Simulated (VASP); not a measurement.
# LuInPd (P-62m) in VASP: single point with LDA

Aim: the single point of LuInPd with LDA.

Everything below comes from runs of VASP 6.6.1. Logs are shortened: lines on timing, memory, paths and dates and some standing lists are left out, and cuts for length are marked.

## (1) The cell of the first run

Symmetry: P-62m, No. 189, hexagonal system. The conventional cell has a = 7.623 Å, b = 7.623 Å, c = 3.709 Å, α = 90.00°, β = 90.00°, γ = 120.00°. Within 4.1 Å of Lu (site symmetry m2m) lie 5 Pd at 2.97 to 3.09 Å and 6 In at 3.13 to 3.29 Å and 6 Lu at 3.71 to 4.01 Å. In (site symmetry m2m) has 4 Pd at 2.73 to 2.84 Å and 6 Lu at 3.13 to 3.29 Å and 4 In at 3.48 to 3.71 Å within 3.8 Å. Pd (site symmetry -6) has 3 In at 2.84 Å and 6 Lu at 2.97 Å and 2 Pd at 3.71 Å within 3.8 Å. Within 3.8 Å of Pd (site symmetry -62m) lie 6 In at 2.73 Å and 3 Lu at 3.09 Å and 2 Pd at 3.71 Å.

## (2) Single point, LDA

File INCAR:

```
SYSTEM = LuInPd
PREC     = Accurate       ! precision mode
ENCUT    = 600            ! plane-wave cutoff, eV
EDIFF    = 1E-6           ! SCF threshold, eV
ISMEAR   = 0              ! smearing method
SIGMA    = 0.1            ! smearing width, eV
LREAL    = .False.        ! projectors in reciprocal space
LASPH    = .True.         ! aspherical terms in the spheres
NELM     = 120            ! most SCF steps
ALGO     = Normal         ! electronic algorithm
ISIF     = 2              ! what is computed and relaxed
LWAVE    = .False.        ! write WAVECAR
LCHARG   = .False.        ! write CHGCAR
GGA      = CA             ! functional
NBANDS   = 82             ! bands
GGA_COMPAT= .False.
```

File KPOINTS:

```
regular mesh
0
Gamma
  3 3 6
  0 0 0
```

File POSCAR:

```
LuInPd
1.0
    7.6225880412      0.0000000000      0.0000000000
   -3.8112940206      6.6013548863      0.0000000000
    0.0000000000      0.0000000000      3.7094305700
Lu In Pd
3 3 3
Direct
    0.0000000000      0.4060015100      0.5000000000
    0.5939984900      0.5939984900      0.5000000000
    0.4060015100      0.0000000000      0.5000000000
    0.0000000000      0.7363189600      0.0000000000
    0.2636810400      0.2636810400      0.0000000000
    0.7363189600      0.0000000000      0.0000000000
    0.3333333300      0.6666666700      0.0000000000
    0.6666666700      0.3333333300      0.0000000000
    0.0000000000      0.0000000000      0.5000000000
```

Potentials or basis: VASP PAW PBE potentials, release 64 (Lu, In_d, Pd).

Command:

```console
> cat potpaw_PBE.64/Lu/POTCAR potpaw_PBE.64/In_d/POTCAR potpaw_PBE.64/Pd/POTCAR > POTCAR
> mpirun -np 1 vasp_std > vasp.out
```

OUTCAR:

```text
SYSTEM = LuInPd
   PREC = Accurate
   ENCUT = 600
   EDIFF = 1E-6
   ISMEAR = 0
   LREAL = .False.
   LASPH = .True.
   NELM = 120
   ISIF = 2
   GGA = CA

 ion  position               nearest neighbor table
   1  0.000  0.406  0.500-   8 2.97   8 2.97   7 2.97   7 2.97   9 3.09   4 3.13   4 3.13   5 3.29
                             5 3.29   6 3.29   6 3.29
   2  0.594  0.594  0.500-   7 2.97   7 2.97   8 2.97   8 2.97   9 3.09   5 3.13   5 3.13   4 3.29
                             4 3.29   6 3.29   6 3.29
   3  0.406  0.000  0.500-   7 2.97   7 2.97   8 2.97   8 2.97   9 3.09   6 3.13   6 3.13   5 3.29
                             4 3.29   5 3.29   4 3.29
   4  0.000  0.736  0.000-   9 2.73   9 2.73   7 2.84   8 2.84   1 3.13   1 3.13   2 3.29   2 3.29
                             3 3.29   3 3.29   6 3.48   5 3.48
   5  0.264  0.264  0.000-   9 2.73   9 2.73   8 2.84   7 2.84   2 3.13   2 3.13   1 3.29   1 3.29
                             3 3.29   3 3.29   6 3.48   4 3.48
   6  0.736  0.000  0.000-   9 2.73   9 2.73   8 2.84   7 2.84   3 3.13   3 3.13   1 3.29   2 3.29
                             1 3.29   2 3.29   4 3.48   5 3.48
   7  0.333  0.667  0.000-   4 2.84   6 2.84   5 2.84   3 2.97   3 2.97   1 2.97   1 2.97   2 2.97
                             2 2.97
   8  0.667  0.333  0.000-   6 2.84   4 2.84   5 2.84   1 2.97   1 2.97   3 2.97   3 2.97   2 2.97
                             2 2.97
   9  0.000  0.000  0.500-   6 2.73   6 2.73   4 2.73   4 2.73   5 2.73   5 2.73   3 3.09   2 3.09
                             1 3.09

  LATTYP: Found a hexagonal cell.
 ALAT       =     7.6225880412
 C/A-ratio  =     0.4866366318

  Lattice vectors:

 A1 = (   7.6225880412,   0.0000000000,   0.0000000000)
 A2 = (  -3.8112940206,   6.6013548863,   0.0000000000)
 A3 = (   0.0000000000,   0.0000000000,   3.7094305700)

Analysis of symmetry for initial positions (statically):
=====================================================================
 Subroutine PRICEL returns:
 Original cell was already a primitive cell.

 Routine SETGRP: Setting up the symmetry group for a
 hexagonal supercell.

 Subroutine GETGRP returns: Found 12 space group operations
 (whereof 12 operations were pure point group operations)
 out of a pool of 24 trial point group operations.

The static configuration has the point symmetry D_3h.

Analysis of symmetry for dynamics (positions and initial velocities):
=====================================================================
 Subroutine PRICEL returns:
 Original cell was already a primitive cell.

 Routine SETGRP: Setting up the symmetry group for a
 hexagonal supercell.

 Subroutine GETGRP returns: Found 12 space group operations
 (whereof 12 operations were pure point group operations)
 out of a pool of 24 trial point group operations.

The dynamic configuration has the point symmetry D_3h.

 Subroutine INISYM returns: Found 12 space group operations
 (whereof 12 operations are pure point group operations),
 and found     1 'primitive' translations

----------------------------------------------------------------------------------------

                                     Primitive cell

  volume of cell :     186.6564

  direct lattice vectors                    reciprocal lattice vectors
     7.622588041  0.000000000  0.000000000     0.131189039  0.075742027  0.000000000
    -3.811294021  6.601354886  0.000000000     0.000000000  0.151484054  0.000000000
     0.000000000  0.000000000  3.709430570     0.000000000  0.000000000  0.269583156

  length of vectors
     7.622588041  7.622588041  3.709430570     0.151484054  0.151484054  0.269583156

  position of ions in fractional coordinates (direct lattice)
     1.000000000  0.406001510  0.500000000
     0.593998490  0.593998490  0.500000000
     0.406001510  0.000000000  0.500000000
     1.000000000  0.736318960  0.000000000
     0.263681040  0.263681040  0.000000000
     0.736318960  0.000000000  0.000000000
     0.333333330  0.666666670  0.000000000
     0.666666670  0.333333330  0.000000000
     0.000000000  0.000000000  0.500000000

  ion indices of the primitive-cell ions
   primitive index   ion index
                 1           1
                 2           2
                 3           3
                 4           4
                 5           5
                 6           6
                 7           7
                 8           8
                 9           9

----------------------------------------------------------------------------------------

 KPOINTS: regular mesh

Automatic generation of k-mesh.
 Grid dimensions read from file:
 generate k-points for:    3    3    6

 Generating k-lattice:

  Cartesian coordinates                     Fractional coordinates (reciprocal lattice)
     0.043729680  0.025247342  0.000000000     0.333333333 -0.000000000  0.000000000
     0.000000000  0.050494685  0.000000000     0.000000000  0.333333333  0.000000000
     0.000000000  0.000000000  0.044930526     0.000000000  0.000000000  0.166666667

  Length of vectors
     0.050494685  0.050494685  0.044930526

  Shift w.r.t. Gamma in fractional coordinates (k-lattice)
     0.000000000  0.000000000  0.000000000

 Subroutine IBZKPT returns following result:
 ===========================================

 Found     12 irreducible k-points:

 Following reciprocal coordinates:
            Coordinates               Weight
  0.000000  0.000000  0.000000      1.000000
  0.333333  0.000000  0.000000      6.000000
  0.333333  0.333333  0.000000      2.000000
  0.000000  0.000000  0.166667      2.000000
  0.333333  0.000000  0.166667     12.000000
  0.333333  0.333333  0.166667      4.000000
  0.000000  0.000000  0.333333      2.000000
  0.333333  0.000000  0.333333     12.000000
  0.333333  0.333333  0.333333      4.000000
  0.000000  0.000000  0.500000      1.000000
  0.333333  0.000000  0.500000      6.000000
  0.333333  0.333333  0.500000      2.000000
   k-points           NKPTS =     12   k-points in BZ     NKDIM =     12   number of bands    NBANDS=     82
   number of dos      NEDOS =    301   number of ions     NIONS =      9
   total plane-waves  NPLWV = 122880
   dimension x,y,z NGX =    64 NGY =   64 NGZ =   30
   dimension x,y,z NGXF=   128 NGYF=  128 NGZF=   60
   ions per type =               3   3   3
   NGX,Y,Z   is equivalent  to a cutoff of  13.96, 13.96, 13.45 a.u.
   NGXF,Y,Z  is equivalent  to a cutoff of  27.92, 27.92, 26.89 a.u.
 SYSTEM =  LuInPd
   PREC   = accura    normal or accurate (medium, high low for compatibility)
   ISTART =      0    job   : 0-new  1-cont  2-samecut
   ICHARG =      2    charge: 1-file 2-atom 10-const
   ISPIN  =      1    spin polarized calculation?
   LNONCOLLINEAR =      F non collinear calculations
   LSORBIT =      F    spin-orbit coupling
   LASPH  =      T    aspherical Exc in radial PAW
   ENCUT  =  600.0 eV  44.10 Ry    6.64 a.u.  15.22 15.22  7.41*2*pi/ulx,y,z
   NELM   =    120;   NELMIN=  2; NELMDL= -5     # of ELM steps
   EDIFF  = 0.1E-05   stopping-criterion for ELM
   LREAL  =      F    real-space projection
   EDIFFG = 0.1E-04   stopping-criterion for IOM
   NSW    =      0    number of steps for IOM
   IBRION =     -1    ionic relax: 0-MD 1-quasi-New 2-CG
   NFREE  =      0    steps in history (QN), initial steepest desc. (CG)
   ISIF   =      2    stress and relaxation
   ISYM   =      2    0-nonsym 1-usesym 2-fastsym
   POTIM  = 0.5000    time-step for ionic-motion
   TEBEG  =    0.0;   TEEND  =   0.0 temperature during run
   PSTRESS=    0.0 pullay stress
   NELECT =     144.0000    total number of electrons
   NUPDOWN=      -1.0000    fix difference up-down
   EMIN   =  10.00;   EMAX   =-10.00  energy-range for DOS
   EFERMI =   0.00;   METHOD = LEGACY
   ISMEAR =     0;   SIGMA  =   0.10  broadening in eV -4-tet -1-fermi 0-gaus
   EFERMI_NEDOS =   21; number of points for ismear=-14 and -15
   IALGO  =     38    algorithm
   IMIX   =      4    mixing-type and parameters
     AMIX     =   0.40;   BMIX     =  1.00
     AMIX_MAG =   1.60;   BMIX_MAG =  1.00
  volume/ion in A,a.u.               =      20.74       139.96
  Fermi-wavevector in a.u.,A,eV,Ry     =   1.501463  2.837354 30.672868  2.254392
  Thomas-Fermi vector in A             =   2.612831
   LORBIT       =      0    0 simple, 1 ext, 2 COOP (PROOUT), +10 PAW based schemes
   GGA     = CA    functional components
   LHFCALC =     F    Hartree Fock is set to
   AEXX    =    0.0000 exact exchange contribution
   IVDW    =     0    specifies the selected vdW correction
   LEPSILON=     F    determine dielectric tensor
   LRPA    =     F    only Hartree local field effects (RPA)
 non-spin polarized calculation
 Gauss-broadening in eV      SIGMA  =   0.10
  energy-cutoff  :      600.00
  volume of cell :      186.66
 maximum number of plane-waves:      6285
 NGX is ok and might be reduce to    64
   NGX = 31   NGY = 31   NGZ = 15

 number of electron     143.9999997 magnetization

 Free energy of the ion-electron system (eV)
  ---------------------------------------------------
  ext. energy  EPLUGINS =         0.00000000
  ---------------------------------------------------
  free energy    TOTEN  =       -52.31353522 eV

  energy without entropy =      -52.28143364  energy(sigma->0) =      -52.29748443

 E-fermi :   6.5713     XC(G=0): -11.9958

 val. band max:        6.5535028461   @ k =   0.3333   0.0000   0.5000
 cond. band min:       6.6052313898   @ k =   0.3333   0.3333   0.0000
 fundamental gap:      0.0517285437
 Fermi energy:         6.5713202258

 k-point     1 :       0.0000    0.0000    0.0000
  band No.  band energies     occupation
      1     -49.4198      2.00000
      2     -49.4179      2.00000
      3     -49.4179      2.00000
      4     -20.3407      2.00000
      5     -20.3407      2.00000
      6     -20.3171      2.00000
[... 74 lines left out ...]
     81       9.3923      0.00000
     82       9.9027      0.00000

 k-point     2 :       0.3333    0.0000    0.0000
  band No.  band energies     occupation
      1     -49.4194      2.00000
      2     -49.4183      2.00000
      3     -49.4179      2.00000
      4     -20.3418      2.00000
      5     -20.3364      2.00000
      6     -20.3223      2.00000
[... 74 lines left out ...]
     81       9.9270      0.00000
     82      10.3747      0.00000
[... 763 lines left out ...]
     81       9.7295      0.00000
     82       9.8672      0.00000

 k-point    12 :       0.3333    0.3333    0.5000
  band No.  band energies     occupation
      1     -49.4150      2.00000
      2     -49.4150      2.00000
      3     -49.4142      2.00000
      4     -20.3650      2.00000
      5     -20.3650      2.00000
      6     -20.3588      2.00000
[... 74 lines left out ...]
     81       9.9424      0.00000
     82       9.9620      0.00000

------------------------ aborting loop because EDIFF is reached ----------------------------------------

  FORCE on cell =-STRESS in cart. coord.  units (eV):
  Direction    XX          YY          ZZ          XY          YZ          ZX
  --------------------------------------------------------------------------------------
  -------------------------------------------------------------------------------------
  Total       -5.9273709     -5.9273709     -6.8279194      0.0000000     -0.0000000      0.0000000
  in kB      -50.8779861    -50.8779861    -58.6079045      0.0000000     -0.0000000      0.0000000
  external PRESSURE =     -53.4546256 kB  Pullay stress =       0.0000000 kB

 VOLUME and BASIS-vectors are now :
 -----------------------------------------------------------------------------
  energy-cutoff  :      600.00
  volume of cell :      186.66
      direct lattice vectors                 reciprocal lattice vectors
     7.622588041  0.000000000  0.000000000     0.131189039  0.075742027  0.000000000
    -3.811294021  6.601354886  0.000000000     0.000000000  0.151484054  0.000000000
     0.000000000  0.000000000  3.709430570     0.000000000  0.000000000  0.269583156

 POSITION                                       TOTAL-FORCE (eV/Angst)
 -----------------------------------------------------------------------------------
     -1.54739      2.68016      1.85472        -0.009315      0.016134     -0.000000
      2.26390      3.92119      1.85472        -0.009315     -0.016134     -0.000000
      3.09478      0.00000      1.85472         0.018630     -0.000000      0.000000
     -2.80633      4.86070      0.00000         0.048143     -0.083385      0.000000
      1.00497      1.74065      0.00000         0.048143      0.083385     -0.000000
      5.61266      0.00000      0.00000        -0.096285     -0.000000     -0.000000
     -0.00000      4.40090      0.00000        -0.000000     -0.000000     -0.000000
      3.81129      2.20045      0.00000         0.000000     -0.000000     -0.000000
      0.00000      0.00000      1.85472        -0.000000     -0.000000     -0.000000
 -----------------------------------------------------------------------------------
    total drift:                               -0.000001     -0.000001     -0.000000

  FREE ENERGIE OF THE ION-ELECTRON SYSTEM (eV)
  ---------------------------------------------------
  free  energy   TOTEN  =       -52.3135352195 eV

  energy  without entropy=      -52.2814336429  energy(sigma->0) =      -52.29748443
```

It took 4.9 min on 1 thread of AMD EPYC 7R43 (Zen 3), shared host; peak memory 0.34 GiB.

What came out:

- Free energy: -52.3135 eV
- Pressure: -5.3 GPa
- Largest force: 0.096 eV/Å
- Band gap on the k mesh: zero (bands 72 and 73 overlap by 1.29 eV)

Forces in eV/Å, atoms in the order of the input:
```
Lu  -0.009  0.016  0.000
Lu  -0.009 -0.016  0.000
Lu   0.019  0.000  0.000
In   0.048 -0.083  0.000
In   0.048  0.083  0.000
In  -0.096  0.000  0.000
Pd   0.000  0.000  0.000
Pd   0.000  0.000  0.000
Pd   0.000  0.000  0.000
```

Stress tensor (GPa, compression positive):
```
-5.09  0.00  0.00
 0.00 -5.09  0.00
 0.00  0.00 -5.86
```

Levels at points of the mesh, in eV from the Fermi level:
```
           k point  band 68  band 69  band 70  band 71  band 72  band 73  band 74  band 75
(0.00, 0.00, 0.00)    -2.56    -2.36    -2.36     0.72     0.72     1.19     1.80     1.80
(0.00, 0.00, 0.50)    -1.93    -1.70    -0.83    -0.83    -0.83    -0.16    -0.16     0.50
```

Caveat: the cell stands under tension; the PAW data sets were made with another functional, which shifts forces and pressure a little; spin-orbit coupling is left out, which moves the levels of the heavy elements.

The gap in the log of VASP goes by the Fermi energy; the results here count the filled bands.